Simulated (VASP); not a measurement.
Set up this calculation in VASP 6.6.1, as the native input.

| Property | Result |
| --- | --- |
| Task | band structure |
| Functional | LDA |
| Potentials or basis | VASP PAW LDA potentials, release 64 (Pb_d, Ca_sv, O) |
| Cutoff | 520 eV |
| k mesh | 6 × 6 × 6 |
| Occupations | fermi-dirac, width 0.05 eV |
| Spin | no spin polarisation |
| Further INCAR settings | ALGO = Normal; EDIFF = 1e-06; NBANDS = 33 |

Ca3PbO:

```
Pb Ca O
1.0
     4.84700    0.00000    0.00000
     0.00000    4.84700    0.00000
     0.00000    0.00000    4.84700
Pb Ca O
1 3 1
Direct
  0.00000 0.00000 0.00000
  0.50000 0.50000 0.00000
  0.50000 0.00000 0.50000
  0.00000 0.50000 0.50000
  0.50000 0.50000 0.50000
```

These files were run (other wordings do the same):

POSCAR

```
Ca3PbO
1.0
    4.8470000000      0.0000000000      0.0000000000
    0.0000000000      4.8470000000      0.0000000000
    0.0000000000      0.0000000000      4.8470000000
Pb Ca O
1 3 1
Direct
    0.0000000000      0.0000000000      0.0000000000
    0.5000000000      0.5000000000      0.0000000000
    0.5000000000      0.0000000000      0.5000000000
    0.0000000000      0.5000000000      0.5000000000
    0.5000000000      0.5000000000      0.5000000000
```

INCAR.step1

```
SYSTEM = Ca3PbO
PREC = Accurate ; ENCUT = 520
EDIFF = 1E-6 ; ISMEAR = -1
SIGMA = 0.05 ; LREAL = .FALSE.
LASPH = .TRUE. ; NELM = 100
ALGO = Normal ; ISIF = 2
LWAVE = .FALSE. ; LCHARG = .TRUE.
NBANDS = 33
```

KPOINTS.step1

```
regular mesh
0
G
  6 6 6
  0 0 0
```

INCAR.step2

```
SYSTEM = Ca3PbO
PREC = Accurate ; ENCUT = 520
EDIFF = 1E-6 ; ISMEAR = 0
SIGMA = 0.05 ; LREAL = .FALSE.
LASPH = .TRUE. ; NELM = 100
ALGO = Normal ; ISIF = 2
LWAVE = .FALSE. ; LCHARG = .FALSE.
NBANDS = 33 ; ICHARG = 11
```

KPOINTS.step2

```
path GXMGRX,MR
10
line-mode
reciprocal
 0.0000000000  0.0000000000  0.0000000000  G
 0.0000000000  0.5000000000  0.0000000000  X

 0.0000000000  0.5000000000  0.0000000000  X
 0.5000000000  0.5000000000  0.0000000000  M

 0.5000000000  0.5000000000  0.0000000000  M
 0.0000000000  0.0000000000  0.0000000000  G

 0.0000000000  0.0000000000  0.0000000000  G
 0.5000000000  0.5000000000  0.5000000000  R

 0.5000000000  0.5000000000  0.5000000000  R
 0.0000000000  0.5000000000  0.0000000000  X

 0.5000000000  0.5000000000  0.0000000000  M
 0.5000000000  0.5000000000  0.5000000000  R
```

Potentials or basis: VASP PAW LDA potentials, release 64 (Pb_d, Ca_sv, O).

Run with:

```sh
$ cat potpaw_LDA.64/Pb_d/POTCAR potpaw_LDA.64/Ca_sv/POTCAR potpaw_LDA.64/O/POTCAR > POTCAR
$ cp INCAR.step1 INCAR
$ cp KPOINTS.step1 KPOINTS
$ mpirun -np 1 vasp_std > vasp.out
$ cp INCAR.step2 INCAR
$ cp KPOINTS.step2 KPOINTS
$ mpirun -np 1 vasp_std > vasp.out
```

It gave:

| Property | Result |
| --- | --- |
| Band gap along the path | none (metal or under the smearing width) |

Caveat: the log is that of the step along the path at fixed density, whose energy, stress, charges and moments have no meaning; spin-orbit coupling is left out, which moves the levels of the heavy elements.

It took 80 s on 1 thread of Intel(R) Xeon(R) 6975P-C (Granite Rapids) (shared host), peak memory 0.3 GiB.
